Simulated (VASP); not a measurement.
# ScGa3 (Pm-3m) in VASP: further runs

ScGa3 is run at these levels: PBEsol; tasks: single point.

Program: VASP 6.6.1. These are calculated values, not measurements. Logs are shortened: lines on timing, memory, paths and dates and some standing lists are left out, and cuts for length are marked.

### 1 The cell of the first run

The structure is cubic, space group Pm-3m (No. 221). The conventional cell has a = 3.983 Å, b = 3.983 Å, c = 3.983 Å, α = 90.00°, β = 90.00°, γ = 90.00°. Sc (site symmetry m-3m) has 12 Ga at 2.82 Å within 3.7 Å. Ga (site symmetry 4/mmm) has 4 Sc at 2.82 Å and 8 Ga at 2.82 Å within 3.7 Å.

### 2 Single point, PBEsol

Input file INCAR:

```
PREC = Accurate ; ENCUT = 520
EDIFF = 1E-6 ; ISMEAR = -1
SIGMA = 0.05 ; LREAL = False
LASPH = True ; NELM = 100
ALGO = Normal ; ISIF = 2
LWAVE = False ; LCHARG = False
GGA = PS ; NBANDS = 33
```

Input file KPOINTS:

```
regular mesh
0
Gamma
  6 6 6
```

Input file POSCAR:

```
ScGa3
1.0
    3.9827512434      0.0000000000      0.0000000000
    0.0000000000      3.9827512434      0.0000000000
    0.0000000000      0.0000000000      3.9827512434
Sc Ga
1 3
Direct
    0.0000000000      0.0000000000      0.0000000000
    0.0000000000      0.5000000000      0.5000000000
    0.5000000000      0.0000000000      0.5000000000
    0.5000000000      0.5000000000      0.0000000000
```

Potentials or basis: VASP PAW PBE potentials, release 64 (Sc_sv, Ga_d).

Run with:

```
$ cat potpaw_PBE.64/Sc_sv/POTCAR potpaw_PBE.64/Ga_d/POTCAR > POTCAR
$ mpirun -np 1 vasp_std > vasp.out
```

OUTCAR:

```text
PREC = Accurate
   ENCUT = 520
   EDIFF = 1E-6
   ISMEAR = -1
   LREAL = False
   LASPH = True
   NELM = 100
   ISIF = 2
   GGA = PS

 ion  position               nearest neighbor table
   1  0.000  0.000  0.000-   2 2.82   3 2.82   4 2.82   2 2.82   3 2.82   2 2.82   4 2.82   2 2.82
                             3 2.82   4 2.82   3 2.82   4 2.82
   2  0.000  0.500  0.500-   1 2.82   3 2.82   4 2.82   1 2.82   4 2.82   1 2.82   3 2.82   1 2.82
                             3 2.82   4 2.82   4 2.82   3 2.82
   3  0.500  0.000  0.500-   1 2.82   2 2.82   4 2.82   1 2.82   4 2.82   2 2.82   4 2.82   4 2.82
                             1 2.82   2 2.82   1 2.82   2 2.82
   4  0.500  0.500  0.000-   1 2.82   2 2.82   3 2.82   2 2.82   3 2.82   1 2.82   3 2.82   3 2.82
                             1 2.82   2 2.82   2 2.82   1 2.82

  LATTYP: Found a simple cubic cell.
 ALAT       =     3.9827512434

  Lattice vectors:

 A1 = (   3.9827512434,   0.0000000000,   0.0000000000)
 A2 = (   0.0000000000,   3.9827512434,   0.0000000000)
 A3 = (   0.0000000000,   0.0000000000,   3.9827512434)

Analysis of symmetry for initial positions (statically):
=====================================================================
 Subroutine PRICEL returns:
 Original cell was already a primitive cell.

 Routine SETGRP: Setting up the symmetry group for a
 simple cubic supercell.

 Subroutine GETGRP returns: Found 48 space group operations
 (whereof 48 operations were pure point group operations)
 out of a pool of 48 trial point group operations.

The static configuration has the point symmetry O_h .

Analysis of symmetry for dynamics (positions and initial velocities):
=====================================================================
 Subroutine PRICEL returns:
 Original cell was already a primitive cell.

 Routine SETGRP: Setting up the symmetry group for a
 simple cubic supercell.

 Subroutine GETGRP returns: Found 48 space group operations
 (whereof 48 operations were pure point group operations)
 out of a pool of 48 trial point group operations.

The dynamic configuration has the point symmetry O_h .

 Subroutine INISYM returns: Found 48 space group operations
 (whereof 48 operations are pure point group operations),
 and found     1 'primitive' translations

----------------------------------------------------------------------------------------

                                     Primitive cell

  volume of cell :      63.1756

  direct lattice vectors                    reciprocal lattice vectors
     3.982751243  0.000000000  0.000000000     0.251082716  0.000000000  0.000000000
     0.000000000  3.982751243  0.000000000     0.000000000  0.251082716  0.000000000
     0.000000000  0.000000000  3.982751243     0.000000000  0.000000000  0.251082716

  length of vectors
     3.982751243  3.982751243  3.982751243     0.251082716  0.251082716  0.251082716

  position of ions in fractional coordinates (direct lattice)
     0.000000000  0.000000000  0.000000000
     0.000000000  0.500000000  0.500000000
     0.500000000  0.000000000  0.500000000
     0.500000000  0.500000000  0.000000000

  ion indices of the primitive-cell ions
   primitive index   ion index
                 1           1
                 2           2
                 3           3
                 4           4

----------------------------------------------------------------------------------------

 KPOINTS: regular mesh

Automatic generation of k-mesh.
 Grid dimensions read from file:
 generate k-points for:    6    6    6

 Generating k-lattice:

  Cartesian coordinates                     Fractional coordinates (reciprocal lattice)
     0.041847119  0.000000000  0.000000000     0.166666667  0.000000000  0.000000000
     0.000000000  0.041847119  0.000000000     0.000000000  0.166666667  0.000000000
     0.000000000  0.000000000  0.041847119     0.000000000  0.000000000  0.166666667

  Length of vectors
     0.041847119  0.041847119  0.041847119

  Shift w.r.t. Gamma in fractional coordinates (k-lattice)
     0.000000000  0.000000000  0.000000000

 Subroutine IBZKPT returns following result:
 ===========================================

 Found     20 irreducible k-points:

 Following reciprocal coordinates:
            Coordinates               Weight
  0.000000  0.000000  0.000000      1.000000
  0.166667  0.000000  0.000000      6.000000
  0.333333  0.000000  0.000000      6.000000
  0.500000  0.000000  0.000000      3.000000
  0.166667  0.166667  0.000000     12.000000
  0.333333  0.166667  0.000000     24.000000
[... 12 lines left out ...]
  0.500000  0.500000  0.333333      6.000000
  0.500000  0.500000  0.500000      1.000000
   k-points           NKPTS =     20   k-points in BZ     NKDIM =     20   number of bands    NBANDS=     33
   number of dos      NEDOS =    301   number of ions     NIONS =      4
   total plane-waves  NPLWV =  27000
   dimension x,y,z NGX =    30 NGY =   30 NGZ =   30
   dimension x,y,z NGXF=    60 NGYF=   60 NGZF=   60
   ions per type =               1   3
   NGX,Y,Z   is equivalent  to a cutoff of  12.52, 12.52, 12.52 a.u.
   NGXF,Y,Z  is equivalent  to a cutoff of  25.04, 25.04, 25.04 a.u.
 SYSTEM =  unknown system
   PREC   = accura    normal or accurate (medium, high low for compatibility)
   ISTART =      0    job   : 0-new  1-cont  2-samecut
   ICHARG =      2    charge: 1-file 2-atom 10-const
   ISPIN  =      1    spin polarized calculation?
   LNONCOLLINEAR =      F non collinear calculations
   LSORBIT =      F    spin-orbit coupling
   LASPH  =      T    aspherical Exc in radial PAW
   ENCUT  =  520.0 eV  38.22 Ry    6.18 a.u.   7.41  7.41  7.41*2*pi/ulx,y,z
   NELM   =    100;   NELMIN=  2; NELMDL= -5     # of ELM steps
   EDIFF  = 0.1E-05   stopping-criterion for ELM
   LREAL  =      F    real-space projection
   EDIFFG = 0.1E-04   stopping-criterion for IOM
   NSW    =      0    number of steps for IOM
   IBRION =     -1    ionic relax: 0-MD 1-quasi-New 2-CG
   NFREE  =      0    steps in history (QN), initial steepest desc. (CG)
   ISIF   =      2    stress and relaxation
   ISYM   =      2    0-nonsym 1-usesym 2-fastsym
   POTIM  = 0.5000    time-step for ionic-motion
   TEBEG  =    0.0;   TEEND  =   0.0 temperature during run
   PSTRESS=    0.0 pullay stress
   NELECT =      50.0000    total number of electrons
   NUPDOWN=      -1.0000    fix difference up-down
   EMIN   =  10.00;   EMAX   =-10.00  energy-range for DOS
   EFERMI =   0.00;   METHOD = LEGACY
   ISMEAR =    -1;   SIGMA  =   0.05  broadening in eV -4-tet -1-fermi 0-gaus
   EFERMI_NEDOS =   21; number of points for ismear=-14 and -15
   IALGO  =     38    algorithm
   IMIX   =      4    mixing-type and parameters
     AMIX     =   0.40;   BMIX     =  1.00
     AMIX_MAG =   1.60;   BMIX_MAG =  1.00
  volume/ion in A,a.u.               =      15.79       106.58
  Fermi-wavevector in a.u.,A,eV,Ry     =   1.514311  2.861632 31.200021  2.293137
  Thomas-Fermi vector in A             =   2.623985
   LORBIT       =      0    0 simple, 1 ext, 2 COOP (PROOUT), +10 PAW based schemes
   GGA     = PS    functional components
   LHFCALC =     F    Hartree Fock is set to
   AEXX    =    0.0000 exact exchange contribution
   IVDW    =     0    specifies the selected vdW correction
   LEPSILON=     F    determine dielectric tensor
   LRPA    =     F    only Hartree local field effects (RPA)
 non-spin polarized calculation
  energy-cutoff  :      520.00
  volume of cell :       63.18
 maximum number of plane-waves:      1743
 NGX is ok and might be reduce to    30
   NGX = 15   NGY = 15   NGZ = 15

 number of electron      49.9999983 magnetization

 Free energy of the ion-electron system (eV)
  ---------------------------------------------------
  ext. energy  EPLUGINS =         0.00000000
  ---------------------------------------------------
  free energy    TOTEN  =       -18.84525023 eV

  energy without entropy =      -18.83665973  energy(sigma->0) =      -18.84095498

 E-fermi :   7.1439     XC(G=0): -12.0566

 val. band max:        7.0568496041   @ k =   0.3333   0.1667   0.0000
 cond. band min:       7.2954559279   @ k =   0.5000   0.3333   0.1667
 fundamental gap:      0.2386063238
 Fermi energy:         7.1438892949

 k-point     1 :       0.0000    0.0000    0.0000
  band No.  band energies     occupation
      1     -41.7222      2.00000
      2     -20.5267      2.00000
      3     -20.5267      2.00000
      4     -20.5267      2.00000
      5      -8.1606      2.00000
      6      -8.1209      2.00000
[... 25 lines left out ...]
     32      12.3670      0.00000
     33      12.3670      0.00000

 k-point     2 :       0.1667    0.0000    0.0000
  band No.  band energies     occupation
      1     -41.7217      2.00000
      2     -20.5393      2.00000
      3     -20.5263      2.00000
      4     -20.5263      2.00000
      5      -8.1311      2.00000
      6      -8.1122      2.00000
[... 25 lines left out ...]
     32      12.6558      0.00000
     33      12.6559      0.00000

 k-point     3 :       0.3333    0.0000    0.0000
  band No.  band energies     occupation
      1     -41.7206      2.00000
      2     -20.5644      2.00000
      3     -20.5256      2.00000
      4     -20.5256      2.00000
      5      -8.0932      2.00000
      6      -8.0600      2.00000
[... 25 lines left out ...]
     32      11.9886      0.00000
     33      12.4364      0.00000

 k-point     4 :       0.5000    0.0000    0.0000
  band No.  band energies     occupation
      1     -41.7201      2.00000
      2     -20.5768      2.00000
      3     -20.5252      2.00000
      4     -20.5252      2.00000
      5      -8.0827      2.00000
      6      -8.0124      2.00000
[... 529 lines left out ...]
     32      12.0369      0.00000
     33      14.9144      0.00000

 k-point    19 :       0.5000    0.5000    0.3333
  band No.  band energies     occupation
      1     -41.7168      2.00000
      2     -20.5619      2.00000
      3     -20.5619      2.00000
      4     -20.5507      2.00000
      5      -8.0183      2.00000
      6      -8.0168      2.00000
[... 25 lines left out ...]
     32      11.1855      0.00000
     33      16.4303      0.00000

 k-point    20 :       0.5000    0.5000    0.5000
  band No.  band energies     occupation
      1     -41.7163      2.00000
      2     -20.5598      2.00000
      3     -20.5598      2.00000
      4     -20.5598      2.00000
      5      -8.0364      2.00000
      6      -8.0364      2.00000
[... 25 lines left out ...]
     32      11.2037      0.00000
     33      18.3663      0.00000

------------------------ aborting loop because EDIFF is reached ----------------------------------------

  FORCE on cell =-STRESS in cart. coord.  units (eV):
  Direction    XX          YY          ZZ          XY          YZ          ZX
  --------------------------------------------------------------------------------------
  -------------------------------------------------------------------------------------
  Total        2.0243761      2.0243761      2.0243761      0.0000000      0.0000000      0.0000000
  in kB       51.3395717     51.3395717     51.3395717      0.0000000      0.0000000      0.0000000
  external PRESSURE =      51.3395717 kB  Pullay stress =       0.0000000 kB

 VOLUME and BASIS-vectors are now :
 -----------------------------------------------------------------------------
  energy-cutoff  :      520.00
  volume of cell :       63.18
      direct lattice vectors                 reciprocal lattice vectors
     3.982751243  0.000000000  0.000000000     0.251082716  0.000000000  0.000000000
     0.000000000  3.982751243  0.000000000     0.000000000  0.251082716  0.000000000
     0.000000000  0.000000000  3.982751243     0.000000000  0.000000000  0.251082716

 POSITION                                       TOTAL-FORCE (eV/Angst)
 -----------------------------------------------------------------------------------
      0.00000      0.00000      0.00000         0.000000      0.000000      0.000000
      0.00000      1.99138      1.99138         0.000000      0.000000      0.000000
      1.99138      0.00000      1.99138         0.000000      0.000000      0.000000
      1.99138      1.99138      0.00000         0.000000      0.000000      0.000000
 -----------------------------------------------------------------------------------
    total drift:                                0.000000      0.000000     -0.000000

  FREE ENERGIE OF THE ION-ELECTRON SYSTEM (eV)
  ---------------------------------------------------
  free  energy   TOTEN  =       -18.8452502296 eV

  energy  without entropy=      -18.8366597297  energy(sigma->0) =      -18.84095498
```

Wall time 55 s (1 thread of AMD EPYC 7R13, shared host); peak memory 0.16 GiB.

Results:

```
Free energy            : -18.8453 eV
Pressure               : 5.1 GPa
Band gap on the k mesh : zero (band 25 reaches 7.62 eV, above the bottom of band 26 at 3.85 eV)
```

Caveat: the PAW data sets were made with another functional, which shifts forces and pressure a little.

(Continued in part 2 of 2.)
